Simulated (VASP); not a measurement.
# K2MoCl6 (Fm-3m) in VASP: single point with r2SCAN

Aim: the single point of K2MoCl6 with r2SCAN.

Everything below comes from runs of VASP 6.6.1. Logs are shortened: lines on timing, memory, paths and dates and some standing lists are left out, and cuts for length are marked.

### 1 The cell of the first run

It takes space group Fm-3m (No. 225, cubic). Conventional cell: a = 9.834 Å, b = 9.834 Å, c = 9.834 Å, α = 90.00°, β = 90.00°, γ = 90.00°. Within 4.6 Å of K (site symmetry -43m) lie 12 Cl at 3.48 Å and 4 Mo at 4.26 Å. Mo (site symmetry m-3m) has 6 Cl at 2.39 Å within 3.2 Å. Cl (site symmetry 4mm) has 1 Mo at 2.39 Å within 3.2 Å.

### 2 Single point, r2SCAN, collinear spin

POSCAR

```
K2MoCl6
1.0
    0.0000000000      4.9171839233      4.9171839233
    4.9171839233      0.0000000000      4.9171839233
    4.9171839233      4.9171839233      0.0000000000
K Mo Cl
2 1 6
Direct
    0.2500000000      0.2500000000      0.2500000000
    0.7500000000      0.7500000000      0.7500000000
    0.0000000000      0.0000000000      0.0000000000
    0.7573705499      0.2426294501      0.2426294501
    0.2426294501      0.7573705499      0.2426294501
    0.2426294501      0.7573705499      0.7573705499
    0.7573705499      0.2426294501      0.7573705499
    0.2426294501      0.2426294501      0.7573705499
    0.7573705499      0.7573705499      0.2426294501
```

INCAR.step1

```
PREC     = Accurate       # precision mode
ENCUT    = 520            # plane-wave cutoff, eV
ISMEAR   = 0              # smearing method
SIGMA    = 0.1            # smearing width, eV
LREAL    = F              # projectors in reciprocal space
LASPH    = T              # aspherical terms in the spheres
NELM     = 150            # most SCF steps
ISPIN    = 2              # spin polarisation
MAGMOM   = 0 0 1.43 0 0 0 0 0 0 # initial moments
LMAXMIX  = 4              # l up to which the mixer works
NBANDS   = 51             # bands
GGA      = PE             # functional
ALGO     = Normal         # electronic algorithm
EDIFF    = 1E-4           # SCF threshold, eV
LWAVE    = T              # write WAVECAR
LCHARG   = F              # write CHGCAR
```

INCAR.step2

```
PREC     = Accurate       # precision mode
ENCUT    = 520            # plane-wave cutoff, eV
EDIFF    = 1E-6           # SCF threshold, eV
ISMEAR   = 0              # smearing method
SIGMA    = 0.1            # smearing width, eV
LREAL    = F              # projectors in reciprocal space
LASPH    = T              # aspherical terms in the spheres
NELM     = 150            # most SCF steps
ALGO     = Normal         # electronic algorithm
ISIF     = 2              # what is computed and relaxed
LWAVE    = F              # write WAVECAR
LCHARG   = F              # write CHGCAR
ISPIN    = 2              # spin polarisation
MAGMOM   = 0 0 1.43 0 0 0 0 0 0 # initial moments
LORBIT   = 11             # projections on sites
LMAXMIX  = 4              # l up to which the mixer works
METAGGA  = R2SCAN         # meta-GGA
LMIXTAU  = T            
NBANDS   = 51             # bands
ISTART   = 1
```

KPOINTS

```
Automatic mesh
0
Gamma
  4 4 4
```

Potentials or basis: VASP PAW PBE potentials, release 64 (K_sv, Mo_sv, Cl).

The run is started by

```console
$ cat potpaw_PBE.64/K_sv/POTCAR potpaw_PBE.64/Mo_sv/POTCAR potpaw_PBE.64/Cl/POTCAR > POTCAR
$ cp INCAR.step1 INCAR
$ mpirun -np 1 vasp_std > vasp.out
$ cp INCAR.step2 INCAR
$ mpirun -np 1 vasp_std > vasp.out
```

OUTCAR:

```text
PREC = Accurate
   ENCUT = 520
   EDIFF = 1E-6
   ISMEAR = 0
   LREAL = F
   LASPH = T
   NELM = 150
   ISIF = 2
   ISPIN = 2
   LORBIT = 11
   METAGGA = R2SCAN
   ISTART = 1

 ion  position               nearest neighbor table
   1  0.250  0.250  0.250-
   2  0.750  0.750  0.750-
   3  0.000  0.000  0.000-   4 2.39   5 2.39   6 2.39   7 2.39   8 2.39   9 2.39
   4  0.757  0.243  0.243-   3 2.39
   5  0.243  0.757  0.243-   3 2.39
   6  0.243  0.757  0.757-   3 2.39
   7  0.757  0.243  0.757-   3 2.39
   8  0.243  0.243  0.757-   3 2.39
   9  0.757  0.757  0.243-   3 2.39

  LATTYP: Found a face centered cubic cell.
 ALAT       =     9.8343678466

  Lattice vectors:

 A1 = (   0.0000000000,   4.9171839233,   4.9171839233)
 A2 = (   4.9171839233,   0.0000000000,   4.9171839233)
 A3 = (   4.9171839233,   4.9171839233,   0.0000000000)

Analysis of symmetry for initial positions (statically):
=====================================================================
 Subroutine PRICEL returns:
 Original cell was already a primitive cell.

 Routine SETGRP: Setting up the symmetry group for a
 face centered cubic supercell.

 Subroutine GETGRP returns: Found 48 space group operations
 (whereof 48 operations were pure point group operations)
 out of a pool of 48 trial point group operations.

The static configuration has the point symmetry O_h .

Analysis of symmetry for dynamics (positions and initial velocities):
=====================================================================
 Subroutine PRICEL returns:
 Original cell was already a primitive cell.

 Routine SETGRP: Setting up the symmetry group for a
 face centered cubic supercell.

 Subroutine GETGRP returns: Found 48 space group operations
 (whereof 48 operations were pure point group operations)
 out of a pool of 48 trial point group operations.

The dynamic configuration has the point symmetry O_h .

Analysis of structural, dynamic, and magnetic symmetry:
=====================================================================
 Subroutine PRICEL returns:
 Original cell was already a primitive cell.

 Routine SETGRP: Setting up the symmetry group for a
 face centered cubic supercell.

 Subroutine GETGRP returns: Found 48 space group operations
 (whereof 48 operations were pure point group operations)
 out of a pool of 48 trial point group operations.

The overall configuration has the point symmetry O_h .

[... 138 lines left out ...]
  ext. energy  EPLUGINS =         0.00000000
  ---------------------------------------------------
  free energy    TOTEN  =       -89.40888548 eV

  energy without entropy =      -89.37570728  energy(sigma->0) =      -89.39229638

 E-fermi :   1.2783     XC(G=0):  -8.8555

 val. band max:        1.2466489176   @ k =  -0.2500   0.2500   0.0000
 cond. band min:       1.3303347531   @ k =   0.5000   0.2500   0.0000
 fundamental gap:      0.0836858355
 Fermi energy:         1.2782934546

 spin component 1

 k-point     1 :       0.0000    0.0000    0.0000
  band No.  band energies     occupation
      1     -62.9730      1.00000
      2     -36.3905      1.00000
      3     -36.3905      1.00000
      4     -36.3905      1.00000
      5     -29.2278      1.00000
      6     -29.2255      1.00000
[... 405 lines left out ...]
     48       9.3129      0.00000
     49       9.9871      0.00000
 Fermi energy:         1.2782934546

 spin component 2

 k-point     1 :       0.0000    0.0000    0.0000
  band No.  band energies     occupation
      1     -61.4512      1.00000
      2     -34.6841      1.00000
      3     -34.6841      1.00000
      4     -34.6840      1.00000
      5     -29.2264      1.00000
      6     -29.2241      1.00000
[... 405 lines left out ...]
     48       9.3639      0.00000
     49      10.0161      0.00000
 [bands above 49 left out]

------------------------ aborting loop because EDIFF is reached ----------------------------------------

  FORCE on cell =-STRESS in cart. coord.  units (eV):
  Direction    XX          YY          ZZ          XY          YZ          ZX
  --------------------------------------------------------------------------------------
  -------------------------------------------------------------------------------------
  Total       -0.1519221     -0.1519221     -0.1519221      0.0000000     -0.0000000      0.0000000
  in kB       -1.0236517     -1.0236517     -1.0236517      0.0000000     -0.0000000      0.0000000
  external PRESSURE =      -1.0236517 kB  Pullay stress =       0.0000000 kB

 VOLUME and BASIS-vectors are now :
 -----------------------------------------------------------------------------
  energy-cutoff  :      520.00
  volume of cell :      237.78
      direct lattice vectors                 reciprocal lattice vectors
     0.000000000  4.917183923  4.917183923    -0.101684218  0.101684218  0.101684218
     4.917183923  0.000000000  4.917183923     0.101684218 -0.101684218  0.101684218
     4.917183923  4.917183923  0.000000000     0.101684218  0.101684218 -0.101684218

 POSITION                                       TOTAL-FORCE (eV/Angst)
 -----------------------------------------------------------------------------------
      2.45859      2.45859      2.45859        -0.000000     -0.000000     -0.000000
      7.37578      7.37578      7.37578        -0.000000      0.000000      0.000000
      0.00000      0.00000      0.00000        -0.000000     -0.000000      0.000000
      2.38611      4.91718      4.91718        -0.035047     -0.000000      0.000000
      4.91718      2.38611      4.91718        -0.000000     -0.035047      0.000000
      7.44826      4.91718      4.91718         0.035047     -0.000000      0.000000
      4.91718      7.44826      4.91718        -0.000000      0.035047      0.000000
      4.91718      4.91718      2.38611        -0.000000     -0.000000     -0.035047
      4.91718      4.91718      7.44826        -0.000000     -0.000000      0.035047
 -----------------------------------------------------------------------------------
    total drift:                               -0.000000     -0.000000      0.000000

  FREE ENERGIE OF THE ION-ELECTRON SYSTEM (eV)
  ---------------------------------------------------
  free  energy   TOTEN  =       -89.4088854813 eV

  energy  without entropy=      -89.3757072813  energy(sigma->0) =      -89.39229638

 total charge

# of ion       s       p       d       tot
------------------------------------------
    1        1.952   5.670   0.013   7.635
    2        1.952   5.670   0.013   7.635
    3        2.265   6.189   3.572  12.026
    4        1.610   3.561   0.000   5.170
    5        1.610   3.561   0.000   5.170
    6        1.610   3.561   0.000   5.170
    7        1.610   3.561   0.000   5.170
    8        1.610   3.561   0.000   5.170
    9        1.610   3.561   0.000   5.170
--------------------------------------------------
tot         15.827  38.894   3.598  58.318

 magnetization (x)

# of ion       s       p       d       tot
------------------------------------------
    1        0.000   0.000   0.000   0.001
    2        0.000   0.000   0.000   0.001
    3        0.021   0.018   1.710   1.750
    4        0.000  -0.000   0.000   0.000
    5        0.000  -0.000   0.000   0.000
    6        0.000  -0.000   0.000   0.000
    7        0.000  -0.000   0.000   0.000
    8        0.000  -0.000   0.000   0.000
    9        0.000  -0.000   0.000   0.000
--------------------------------------------------
tot          0.024   0.017   1.711   1.753
```

OSZICAR.step1:

```text
N       E                     dE             d eps       ncg     rms          rms(c)
DAV:   1     0.609479251153E+03    0.60948E+03   -0.33949E+04  1640   0.130E+03
DAV:   2     0.695115581562E+01   -0.60253E+03   -0.58695E+03  2064   0.336E+02
DAV:   3    -0.382790327762E+02   -0.45230E+02   -0.44918E+02  2296   0.869E+01
DAV:   4    -0.392804155511E+02   -0.10014E+01   -0.99692E+00  2208   0.132E+01
DAV:   5    -0.393327118694E+02   -0.52296E-01   -0.52285E-01  2528   0.209E+00    0.221E+01
DAV:   6    -0.368651671956E+02    0.24675E+01   -0.10008E+01  1710   0.135E+01    0.107E+01
DAV:   7    -0.366946721739E+02    0.17050E+00   -0.11873E+00  1794   0.540E+00    0.705E+00
DAV:   8    -0.366742099645E+02    0.20462E-01   -0.11684E-01  1997   0.138E+00    0.342E+00
DAV:   9    -0.366765023143E+02   -0.22923E-02   -0.46817E-02  1938   0.968E-01    0.559E-01
DAV:  10    -0.366754434350E+02    0.10589E-02   -0.10324E-02  2109   0.481E-01    0.233E-01
DAV:  11    -0.366757755601E+02   -0.33213E-03   -0.15582E-03  2013   0.185E-01    0.131E-01
DAV:  12    -0.366758709798E+02   -0.95420E-04   -0.18993E-04  1576   0.614E-02
   1 F= -.36675871E+02 E0= -.36659226E+02  d E =-.332892E-01  mag=     2.0002
```

Wall time 26 min (1 thread of AMD EPYC (Zen 3), shared host); peak memory 0.62 GiB.

What came out:

```yaml
Free_energy: -89.4089 eV
Pressure: -0.1 GPa
Largest_force: 0.035 eV/Å
Band_gap_on_the_k_mesh: zero (filled and empty bands overlap)
Net_moment: 2.00 μB per cell
Site_moments: K +0.00; Mo +1.75; Cl +0.00 μB
Valence_electrons_inside_the_program's_atomic_spheres: K 7.63; Mo 12.03; Cl 5.17
```

Forces in eV/Å, atoms in the order of the input:
```
K    0.000  0.000  0.000
K    0.000  0.000  0.000
Mo   0.000  0.000  0.000
Cl  -0.035  0.000  0.000
Cl   0.000 -0.035  0.000
Cl   0.035  0.000  0.000
Cl   0.000  0.035  0.000
Cl   0.000  0.000 -0.035
Cl   0.000  0.000  0.035
```

Levels at points of the mesh, in eV from the Fermi level:
Spin up:
| k point | band 35 | band 36 | band 37 | band 38 | band 39 | band 40 | band 41 | band 42 | band 43 | band 44 |
| --- | --- | --- | --- | --- | --- | --- | --- | --- | --- | --- |
| (0.00, 0.00, 0.00) | -1.56 | -1.56 | -0.34 | -0.34 | -0.34 | 3.69 | 3.69 | 4.76 | 5.95 | 6.16 |
| (0.50, 0.00, 0.00) | -1.92 | -1.88 | -0.19 | -0.07 | -0.07 | 3.38 | 3.38 | 6.39 | 6.48 | 7.52 |
| (0.50, 0.50, 0.00) | -2.07 | -1.58 | -0.39 | 0.20 | 0.20 | 2.72 | 3.69 | 6.82 | 6.90 | 7.67 |
Spin down:
```
           k point  band 33  band 34  band 35  band 36  band 37  band 38  band 39  band 40
(0.00, 0.00, 0.00)    -1.87    -1.52    -1.52    -1.52     1.63     1.63     1.63     4.23
(0.50, 0.00, 0.00)    -1.99    -1.92    -1.92    -1.83     1.77     1.87     1.87     3.93
(0.50, 0.50, 0.00)    -2.40    -2.06    -2.06    -1.54     1.62     2.11     2.11     3.26
```

Caveat: the PAW data sets were made with another functional, which shifts forces and pressure a little.

The gap in the log of VASP goes by the Fermi energy; the results here count the filled bands.